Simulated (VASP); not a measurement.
# ZrAu (P4/mmm) in VASP: a series of runs

ZrAu is run at these levels: PBEsol; tasks: single point, relaxation of cell and atoms.

Everything below comes from runs of VASP 6.6.1. Logs are shortened: lines on timing, memory, paths and dates and some standing lists are left out, and cuts for length are marked.

### Step 1. The cell of the first run

The structure is tetragonal, space group P4/mmm (No. 123). Conventional cell: a = 3.043 Å, b = 3.043 Å, c = 4.038 Å, α = 90.00°, β = 90.00°, γ = 90.00°. Within 4.1 Å of Zr (site symmetry 4/mmm) lie 8 Au at 2.95 Å and 6 Zr at 3.04 to 4.04 Å. Au (site symmetry 4/mmm) has 8 Zr at 2.95 Å and 6 Au at 3.04 to 4.04 Å within 4.1 Å.

### Step 2. Single point, PBEsol

Input file INCAR:

```
SYSTEM = ZrAu
  PREC = Accurate
  ENCUT = 500
  EDIFF = 1E-6
  ISMEAR = -1
  SIGMA = 0.1
  LREAL = .FALSE.
  LASPH = .TRUE.
  NELM = 120
  ALGO = Normal
  ISIF = 2
  LWAVE = .FALSE.
  LCHARG = .FALSE.
  GGA = PS
  NBANDS = 18
  GGA_COMPAT = .FALSE.
```

Input file KPOINTS:

```
regular mesh
0
G
  9 9 7
  0 0 0
```

Input file POSCAR:

```
ZrAu
1.0
    3.0434900811      0.0000000000      0.0000000000
    0.0000000000      3.0434900811      0.0000000000
    0.0000000000      0.0000000000      4.0376066335
Zr Au
1 1
Direct
    0.0000000000      0.0000000000      0.0000000000
    0.5000000000      0.5000000000      0.5000000000
```

Potentials or basis: VASP PAW PBE potentials, release 64 (Zr_sv, Au).

Started as:

```
cat potpaw_PBE.64/Zr_sv/POTCAR potpaw_PBE.64/Au/POTCAR > POTCAR
mpirun -np 1 vasp_std > vasp.out
```

OUTCAR:

```text
SYSTEM = ZrAu
   PREC = Accurate
   ENCUT = 500
   EDIFF = 1E-6
   ISMEAR = -1
   LREAL = .FALSE.
   LASPH = .TRUE.
   NELM = 120
   ISIF = 2
   GGA = PS

 ion  position               nearest neighbor table
   1  0.000  0.000  0.000-   2 2.95   2 2.95   2 2.95   2 2.95   2 2.95   2 2.95   2 2.95   2 2.95

   2  0.500  0.500  0.500-   1 2.95   1 2.95   1 2.95   1 2.95   1 2.95   1 2.95   1 2.95   1 2.95

  LATTYP: Found a simple tetragonal cell.
 ALAT       =     3.0434900811
 C/A-ratio  =     1.3266370272

  Lattice vectors:

 A1 = (   3.0434900811,   0.0000000000,   0.0000000000)
 A2 = (   0.0000000000,   3.0434900811,   0.0000000000)
 A3 = (   0.0000000000,   0.0000000000,   4.0376066335)

Analysis of symmetry for initial positions (statically):
=====================================================================
 Subroutine PRICEL returns:
 Original cell was already a primitive cell.

 Routine SETGRP: Setting up the symmetry group for a
 simple tetragonal supercell.

 Subroutine GETGRP returns: Found 16 space group operations
 (whereof 16 operations were pure point group operations)
 out of a pool of 16 trial point group operations.

The static configuration has the point symmetry D_4h.

Analysis of symmetry for dynamics (positions and initial velocities):
=====================================================================
 Subroutine PRICEL returns:
 Original cell was already a primitive cell.

 Routine SETGRP: Setting up the symmetry group for a
 simple tetragonal supercell.

 Subroutine GETGRP returns: Found 16 space group operations
 (whereof 16 operations were pure point group operations)
 out of a pool of 16 trial point group operations.

The dynamic configuration has the point symmetry D_4h.

 Subroutine INISYM returns: Found 16 space group operations
 (whereof 16 operations are pure point group operations),
 and found     1 'primitive' translations

----------------------------------------------------------------------------------------

                                     Primitive cell

  volume of cell :      37.3997

  direct lattice vectors                    reciprocal lattice vectors
     3.043490081  0.000000000  0.000000000     0.328570152  0.000000000  0.000000000
     0.000000000  3.043490081  0.000000000     0.000000000  0.328570152  0.000000000
     0.000000000  0.000000000  4.037606634     0.000000000  0.000000000  0.247671477

  length of vectors
     3.043490081  3.043490081  4.037606634     0.328570152  0.328570152  0.247671477

  position of ions in fractional coordinates (direct lattice)
     0.000000000  0.000000000  0.000000000
     0.500000000  0.500000000  0.500000000

  ion indices of the primitive-cell ions
   primitive index   ion index
                 1           1
                 2           2

----------------------------------------------------------------------------------------

 KPOINTS: regular mesh

Automatic generation of k-mesh.
 Grid dimensions read from file:
 generate k-points for:    9    9    7

 Generating k-lattice:

  Cartesian coordinates                     Fractional coordinates (reciprocal lattice)
     0.036507795  0.000000000  0.000000000     0.111111111  0.000000000  0.000000000
     0.000000000  0.036507795  0.000000000     0.000000000  0.111111111  0.000000000
     0.000000000  0.000000000  0.035381640     0.000000000  0.000000000  0.142857143

  Length of vectors
     0.036507795  0.036507795  0.035381640

  Shift w.r.t. Gamma in fractional coordinates (k-lattice)
     0.000000000  0.000000000  0.000000000

 Subroutine IBZKPT returns following result:
 ===========================================

 Found     60 irreducible k-points:

 Following reciprocal coordinates:
            Coordinates               Weight
  0.000000  0.000000  0.000000      1.000000
  0.111111  0.000000  0.000000      4.000000
  0.222222  0.000000  0.000000      4.000000
  0.333333  0.000000  0.000000      4.000000
  0.444444  0.000000  0.000000      4.000000
  0.111111  0.111111  0.000000      4.000000
[... 16 lines left out ...]
  0.333333  0.111111  0.142857     16.000000
  0.444444  0.111111  0.142857     16.000000
 [... further k-points ...]
   k-points           NKPTS =     60   k-points in BZ     NKDIM =     60   number of bands    NBANDS=     18
   number of dos      NEDOS =    301   number of ions     NIONS =      2
   total plane-waves  NPLWV =  17280
   dimension x,y,z NGX =    24 NGY =   24 NGZ =   30
   dimension x,y,z NGXF=    48 NGYF=   48 NGZF=   60
   ions per type =               1   1
   NGX,Y,Z   is equivalent  to a cutoff of  13.11, 13.11, 12.35 a.u.
   NGXF,Y,Z  is equivalent  to a cutoff of  26.22, 26.22, 24.70 a.u.
 SYSTEM =  ZrAu
   PREC   = accura    normal or accurate (medium, high low for compatibility)
   ISTART =      0    job   : 0-new  1-cont  2-samecut
   ICHARG =      2    charge: 1-file 2-atom 10-const
   ISPIN  =      1    spin polarized calculation?
   LNONCOLLINEAR =      F non collinear calculations
   LSORBIT =      F    spin-orbit coupling
   LASPH  =      T    aspherical Exc in radial PAW
   ENCUT  =  500.0 eV  36.75 Ry    6.06 a.u.   5.55  5.55  7.36*2*pi/ulx,y,z
   NELM   =    120;   NELMIN=  2; NELMDL= -5     # of ELM steps
   EDIFF  = 0.1E-05   stopping-criterion for ELM
   LREAL  =      F    real-space projection
[... 7 lines left out ...]
   TEBEG  =    0.0;   TEEND  =   0.0 temperature during run
   PSTRESS=    0.0 pullay stress
   NELECT =      23.0000    total number of electrons
   NUPDOWN=      -1.0000    fix difference up-down
   EMIN   =  10.00;   EMAX   =-10.00  energy-range for DOS
   EFERMI =   0.00;   METHOD = LEGACY
   ISMEAR =    -1;   SIGMA  =   0.10  broadening in eV -4-tet -1-fermi 0-gaus
   EFERMI_NEDOS =   21; number of points for ismear=-14 and -15
   IALGO  =     38    algorithm
   IMIX   =      4    mixing-type and parameters
     AMIX     =   0.40;   BMIX     =  1.00
     AMIX_MAG =   1.60;   BMIX_MAG =  1.00
  volume/ion in A,a.u.               =      18.70       126.19
  Fermi-wavevector in a.u.,A,eV,Ry     =   1.392178  2.630835 26.370272  1.938160
  Thomas-Fermi vector in A             =   2.515946
   LORBIT       =      0    0 simple, 1 ext, 2 COOP (PROOUT), +10 PAW based schemes
   GGA     = PS    functional components
   LHFCALC =     F    Hartree Fock is set to
[... 14 lines left out ...]
  ---------------------------------------------------
  ext. energy  EPLUGINS =         0.00000000
  ---------------------------------------------------
  free energy    TOTEN  =       -14.12276954 eV

  energy without entropy =      -14.06078599  energy(sigma->0) =      -14.09177776

 E-fermi :  10.1698     XC(G=0): -12.3225

 val. band max:       10.1689237225   @ k =   0.3333   0.0000   0.2857
 cond. band min:      10.2035374090   @ k =   0.2222   0.1111   0.2857
 fundamental gap:      0.0346136865
 Fermi energy:        10.1697786670

 k-point     1 :       0.0000    0.0000    0.0000
  band No.  band energies     occupation
      1     -38.6172      2.00000
      2     -16.7627      2.00000
      3     -16.2400      2.00000
      4     -16.2400      2.00000
      5       1.7221      2.00000
      6       3.8496      2.00000
[... 10 lines left out ...]
     17      19.3525      0.00000
     18      19.3525      0.00000

 k-point     2 :       0.1111    0.0000    0.0000
  band No.  band energies     occupation
      1     -38.6069      2.00000
      2     -16.7530      2.00000
      3     -16.3455      2.00000
      4     -16.2315      2.00000
      5       1.9991      2.00000
      6       3.9413      2.00000
[... 10 lines left out ...]
     17      17.9222      0.00000
     18      20.1383      0.00000

 k-point     3 :       0.2222    0.0000    0.0000
  band No.  band energies     occupation
      1     -38.5808      2.00000
      2     -16.7283      2.00000
      3     -16.6050      2.00000
      4     -16.2097      2.00000
      5       2.7493      2.00000
      6       4.1925      2.00000
[... 10 lines left out ...]
     17      17.3975      0.00000
     18      21.3945      0.00000

 k-point     4 :       0.3333    0.0000    0.0000
  band No.  band energies     occupation
      1     -38.5508      2.00000
      2     -16.8880      2.00000
      3     -16.7000      2.00000
      4     -16.1849      2.00000
      5       3.6286      2.00000
      6       4.6136      2.00000
[... 10 lines left out ...]
     17      19.4742      0.00000
     18      20.5960      0.00000

 k-point     5 :       0.4444    0.0000    0.0000
  band No.  band energies     occupation
      1     -38.5311      2.00000
      2     -17.0665      2.00000
      3     -16.6815      2.00000
      4     -16.1686      2.00000
      5       4.0815      2.00000
      6       4.8883      2.00000
[... 10 lines left out ...]
     17      19.6195      0.00000
     18      21.5966      0.00000

 k-point     6 :       0.1111    0.1111    0.0000
  band No.  band energies     occupation
      1     -38.5967      2.00000
      2     -16.7430      2.00000
      3     -16.3437      2.00000
      4     -16.3282      2.00000
      5       2.2714      2.00000
      6       4.1161      2.00000
[... 10 lines left out ...]
     17      18.3699      0.00000
     18      18.9017      0.00000

 k-point     7 :       0.2222    0.1111    0.0000
  band No.  band energies     occupation
      1     -38.5707      2.00000
      2     -16.7175      2.00000
      3     -16.5935      2.00000
      4     -16.3112      2.00000
      5       3.0034      2.00000
      6       4.3386      2.00000
[... 10 lines left out ...]
     17      17.8094      0.00000
     18      19.8737      0.00000

 k-point     8 :       0.3333    0.1111    0.0000
  band No.  band energies     occupation
      1     -38.5410      2.00000
      2     -16.8738      2.00000
      3     -16.6883      2.00000
      4     -16.2837      2.00000
      5       3.8644      2.00000
      6       4.6426      2.00000
[... 10 lines left out ...]
     17      19.6408      0.00000
     18      20.3411      0.00000
[... 229 lines left out ...]
     17      17.8018      0.00000
     18      21.6769      0.00000

 k-point    20 :       0.4444    0.0000    0.1429
  band No.  band energies     occupation
      1     -38.5309      2.00000
      2     -17.0616      2.00000
      3     -16.6893      2.00000
      4     -16.1676      2.00000
      5       3.9471      2.00000
      6       4.6083      2.00000
[... 10 lines left out ...]
     17      18.5523      0.00000
     18      21.0739      0.00000

 k-point    21 :       0.1111    0.1111    0.1429
  band No.  band energies     occupation
      1     -38.5960      2.00000
      2     -16.7585      2.00000
      3     -16.3424      2.00000
      4     -16.3288      2.00000
      5       2.4858      2.00000
      6       4.1740      2.00000
[... 10 lines left out ...]
     17      18.9594      0.00000
     18      19.7116      0.00000

 k-point    22 :       0.2222    0.1111    0.1429
  band No.  band energies     occupation
      1     -38.5702      2.00000
      2     -16.7307      2.00000
      3     -16.5913      2.00000
      4     -16.3108      2.00000
      5       3.1559      2.00000
      6       4.4251      2.00000
[... 10 lines left out ...]
     17      17.1946      0.00000
     18      20.6505      0.00000

 k-point    23 :       0.3333    0.1111    0.1429
  band No.  band energies     occupation
      1     -38.5406      2.00000
      2     -16.8707      2.00000
      3     -16.6982      2.00000
      4     -16.2831      2.00000
      5       3.8399      2.00000
      6       4.6546      2.00000
[... 10 lines left out ...]
     17      17.8406      0.00000
     18      22.0096      0.00000

 k-point    24 :       0.4444    0.1111    0.1429
  band No.  band energies     occupation
      1     -38.5211      2.00000
      2     -17.0466      2.00000
      3     -16.6774      2.00000
      4     -16.2649      2.00000
      5       4.2110      2.00000
      6       4.5813      2.00000
[... 10 lines left out ...]
     17      18.5310      0.00000
     18      21.2344      0.00000

 [... further k-points ...]

------------------------ aborting loop because EDIFF is reached ----------------------------------------

  FORCE on cell =-STRESS in cart. coord.  units (eV):
  Direction    XX          YY          ZZ          XY          YZ          ZX
  --------------------------------------------------------------------------------------
  -------------------------------------------------------------------------------------
  Total        0.4430059      0.4430059      0.4240834      0.0000000     -0.0000000      0.0000000
  in kB       18.9780811     18.9780811     18.1674543      0.0000000     -0.0000000      0.0000000
  external PRESSURE =      18.7078722 kB  Pullay stress =       0.0000000 kB

 VOLUME and BASIS-vectors are now :
 -----------------------------------------------------------------------------
  energy-cutoff  :      500.00
  volume of cell :       37.40
      direct lattice vectors                 reciprocal lattice vectors
     3.043490081  0.000000000  0.000000000     0.328570152  0.000000000  0.000000000
     0.000000000  3.043490081  0.000000000     0.000000000  0.328570152  0.000000000
     0.000000000  0.000000000  4.037606634     0.000000000  0.000000000  0.247671477

 POSITION                                       TOTAL-FORCE (eV/Angst)
 -----------------------------------------------------------------------------------
      0.00000      0.00000      0.00000         0.000000      0.000000      0.000000
      1.52175      1.52175      2.01880         0.000000      0.000000      0.000000
 -----------------------------------------------------------------------------------
    total drift:                                0.000000      0.000000     -0.000000

  FREE ENERGIE OF THE ION-ELECTRON SYSTEM (eV)
  ---------------------------------------------------
  free  energy   TOTEN  =       -14.1227695381 eV

  energy  without entropy=      -14.0607859902  energy(sigma->0) =      -14.09177776
```

Run time: 20 s. Hardware: 1 thread of Intel Xeon 8481C, shared host; peak memory 0.17 GiB.

Results:

```
Free energy            : -14.1228 eV
Pressure               : 1.9 GPa
Band gap on the k mesh : zero (an odd number of electrons rules out a gap without spin polarisation)
```

Stress tensor (GPa, compression positive):
```
1.90 0.00 0.00
0.00 1.90 0.00
0.00 0.00 1.82
```

Levels at points of the mesh, in eV from the Fermi level:
```csv
k point,band 8,band 9,band 10,band 11,band 12,band 13,band 14,band 15,band 16,band 17
"(0.00, 0.00, 0.00)",-4.52,-4.52,-3.68,-0.68,0.39,2.71,4.08,4.08,4.83,9.18
```

Caveat: the PAW data sets were made with another functional, which shifts forces and pressure a little; spin-orbit coupling is left out, which moves the levels of the heavy elements.

### Step 3. Single point, PBEsol

This run uses another cell than the first one, of 17.84 Å³/atom.

Input file INCAR:

```
SYSTEM = ZrAu
  PREC = Accurate
  ENCUT = 500
  EDIFF = 1E-6
  ISMEAR = -1
  SIGMA = 0.1
  LREAL = .False.
  LASPH = .True.
  NELM = 120
  ALGO = Normal
  ISIF = 2
  LWAVE = .False.
  LCHARG = .True.
  GGA = PS
  LELF = .True.
  LVHAR = .True.
  NBANDS = 18
  GGA_COMPAT = .False.
```

Input file KPOINTS:

```
regular mesh
0
Gamma
  9 9 7
  0 0 0
```

Input file POSCAR:

```
ZrAu
1.0
    2.9857636385      0.0000000000      0.0000000000
    0.0000000000      2.9857636385      0.0000000000
    0.0000000000      0.0000000000      4.0033745497
Zr Au
1 1
Direct
    0.0000000000      0.0000000000      0.0000000000
    0.5000000000      0.5000000000      0.5000000000
```

Potentials or basis: VASP PAW PBE potentials, release 64 (Zr_sv, Au).

Started as:

```
cat potpaw_PBE.64/Zr_sv/POTCAR potpaw_PBE.64/Au/POTCAR > POTCAR
mpirun -np 1 vasp_std > vasp.out
```

Run time: 54 s. Hardware: 1 thread of Intel Xeon 8481C, shared host; peak memory 0.17 GiB.

Results (log left out):

- Free energy: -14.0606 eV
- Pressure: 9.9 GPa
- Band gap on the k mesh: zero (an odd number of electrons rules out a gap without spin polarisation)

Stress tensor (GPa, compression positive):
```
9.90 0.00 0.00
0.00 9.90 0.00
0.00 0.00 9.81
```

Levels at points of the mesh, in eV from the Fermi level:
```tsv
k point	band 8	band 9	band 10	band 11	band 12	band 13	band 14	band 15	band 16	band 17
(0.00, 0.00, 0.00)	-4.65	-4.65	-3.72	-0.76	0.42	2.76	4.36	4.36	5.18	9.58
```

Caveat: the cell stands under pressure; the PAW data sets were made with another functional, which shifts forces and pressure a little; spin-orbit coupling is left out, which moves the levels of the heavy elements.

### Step 4. Relaxation of cell and atoms, PBEsol, target pressure -2 GPa, at which the enthalpy is minimised

This run uses another cell than the first one, of 19.63 Å³/atom.

Input file INCAR:

```
SYSTEM = ZrAu
PREC = Accurate
ENCUT = 500
EDIFF = 1E-7
ISMEAR = -1
SIGMA = 0.1
LREAL = .FALSE.
LASPH = .TRUE.
NELM = 120
ALGO = Normal
ISIF = 3
LWAVE = .FALSE.
LCHARG = .FALSE.
GGA = PS
IBRION = 2
NSW = 80
EDIFFG = -0.01
PSTRESS = -20.0
GGA_COMPAT = .FALSE.
NELMIN = 4
```

Input file KPOINTS:

```
regular mesh
0
G
  9 9 7
  0 0 0
```

Input file POSCAR:

```
ZrAu
1.0
    3.1656560000      0.0000000000      0.0000000000
    0.0000000000      3.1656560000      0.0000000000
    0.0000000000      0.0000000000      3.9175440000
Zr Au
1 1
Direct
    0.0000000000      0.0000000000      0.0000000000
    0.5000000000      0.5000000000      0.5000000000
```

Started as:

```
cat potpaw_PBE.64/Zr_sv/POTCAR potpaw_PBE.64/Au/POTCAR > POTCAR
mpirun -np 1 vasp_std > vasp.out
```

Wall time 1.8 min (1 thread of Intel Xeon 8481C, shared host); peak memory 0.18 GiB.

Results (log left out):

- Free energy: -14.1233 eV
- Relaxed volume: 19.21 Å³/atom
- Relaxed cell: a = 3.076 Å, b = 3.076 Å, c = 4.059 Å, α = 90.00°, β = 90.00°, γ = 90.00°
- Space group after relaxing (to 0.1 Å): P4/mmm (No. 123)
- Energy change on relaxing (the run minimises the enthalpy): -17.3 meV/atom
- Ionic steps: 8
- Pressure after relaxing: -2.0 GPa
- Band gap on the k mesh: zero (an odd number of electrons rules out a gap without spin polarisation)

Stress tensor (GPa, compression positive):
```
-1.97  0.00  0.00
 0.00 -1.97  0.00
 0.00  0.00 -2.06
```

Step by step:
```csv
step,energy change (eV),largest force (eV/Å),pressure (GPa),volume (Å³)
1,0.0000,0.0000,-3.99,39.26
2,-0.0237,0.0000,0.67,37.88
3,-0.0203,0.0000,-0.95,38.33
4,-0.0321,0.0000,-1.06,38.25
5,-0.0371,0.0000,-1.05,38.15
6,-0.0268,0.0000,-3.57,38.86
7,-0.0347,0.0000,-2.00,38.41
8,-0.0346,0.0000,-2.00,38.41
```

Final structure:
```xyz
2
Lattice="3.0765 0.0000 0.0000 0.0000 3.0765 0.0000 0.0000 0.0000 4.0588" Properties=species:S:1:pos:R:3 pbc="T T T"
Zr    3.0765    3.0765    0.0000
Au    1.5382    1.5382    2.0294
```

Levels at points of the mesh, in eV from the Fermi level:
```
           k point  band 9  band 10  band 11  band 12  band 13  band 14  band 15
(0.00, 0.00, 0.00)   -4.45    -3.66    -0.64     0.37     2.68     3.92     3.92
```

Caveat: the cell is relaxed towards a set pressure, so the run minimises the enthalpy, not the energy; the PAW data sets were made with another functional, which shifts forces and pressure a little; spin-orbit coupling is left out, which moves the levels of the heavy elements.

### Step 5. Summary

| task | cell | gap on the mesh (eV) | pressure (GPa) |
| --- | --- | --- | --- |
| single point | a = 3.043, b = 3.043, c = 4.038 Å, 2 atoms | none | 1.9 |
| single point | a = 2.986, b = 2.986, c = 4.003 Å, 2 atoms | none | 9.9 |
| relaxation of cell and atoms | relaxed to -2 GPa from a = 3.166, b = 3.166, c = 3.918 Å, 2 atoms | none | -2.0 |

Alike in all rows: level PBEsol; potentials or basis VASP PAW PBE potentials, release 64 (Zr_sv, Au); no spin polarisation; k mesh 9 × 9 × 7; cutoff (eV) 500; smearing fermi-dirac 0.1 eV.

Caveats: the PAW data sets were made with another functional, which shifts forces and pressure a little; spin-orbit coupling is left out, which moves the levels of the heavy elements; the cell stands under pressure (at least some runs); the cell is relaxed towards a set pressure, so the run minimises the enthalpy, not the energy (at least some runs).

Total energies depend on the potentials used, so only differences within one code and one set of settings carry meaning.

The gap in the log of VASP goes by the Fermi energy; the results here count the filled bands.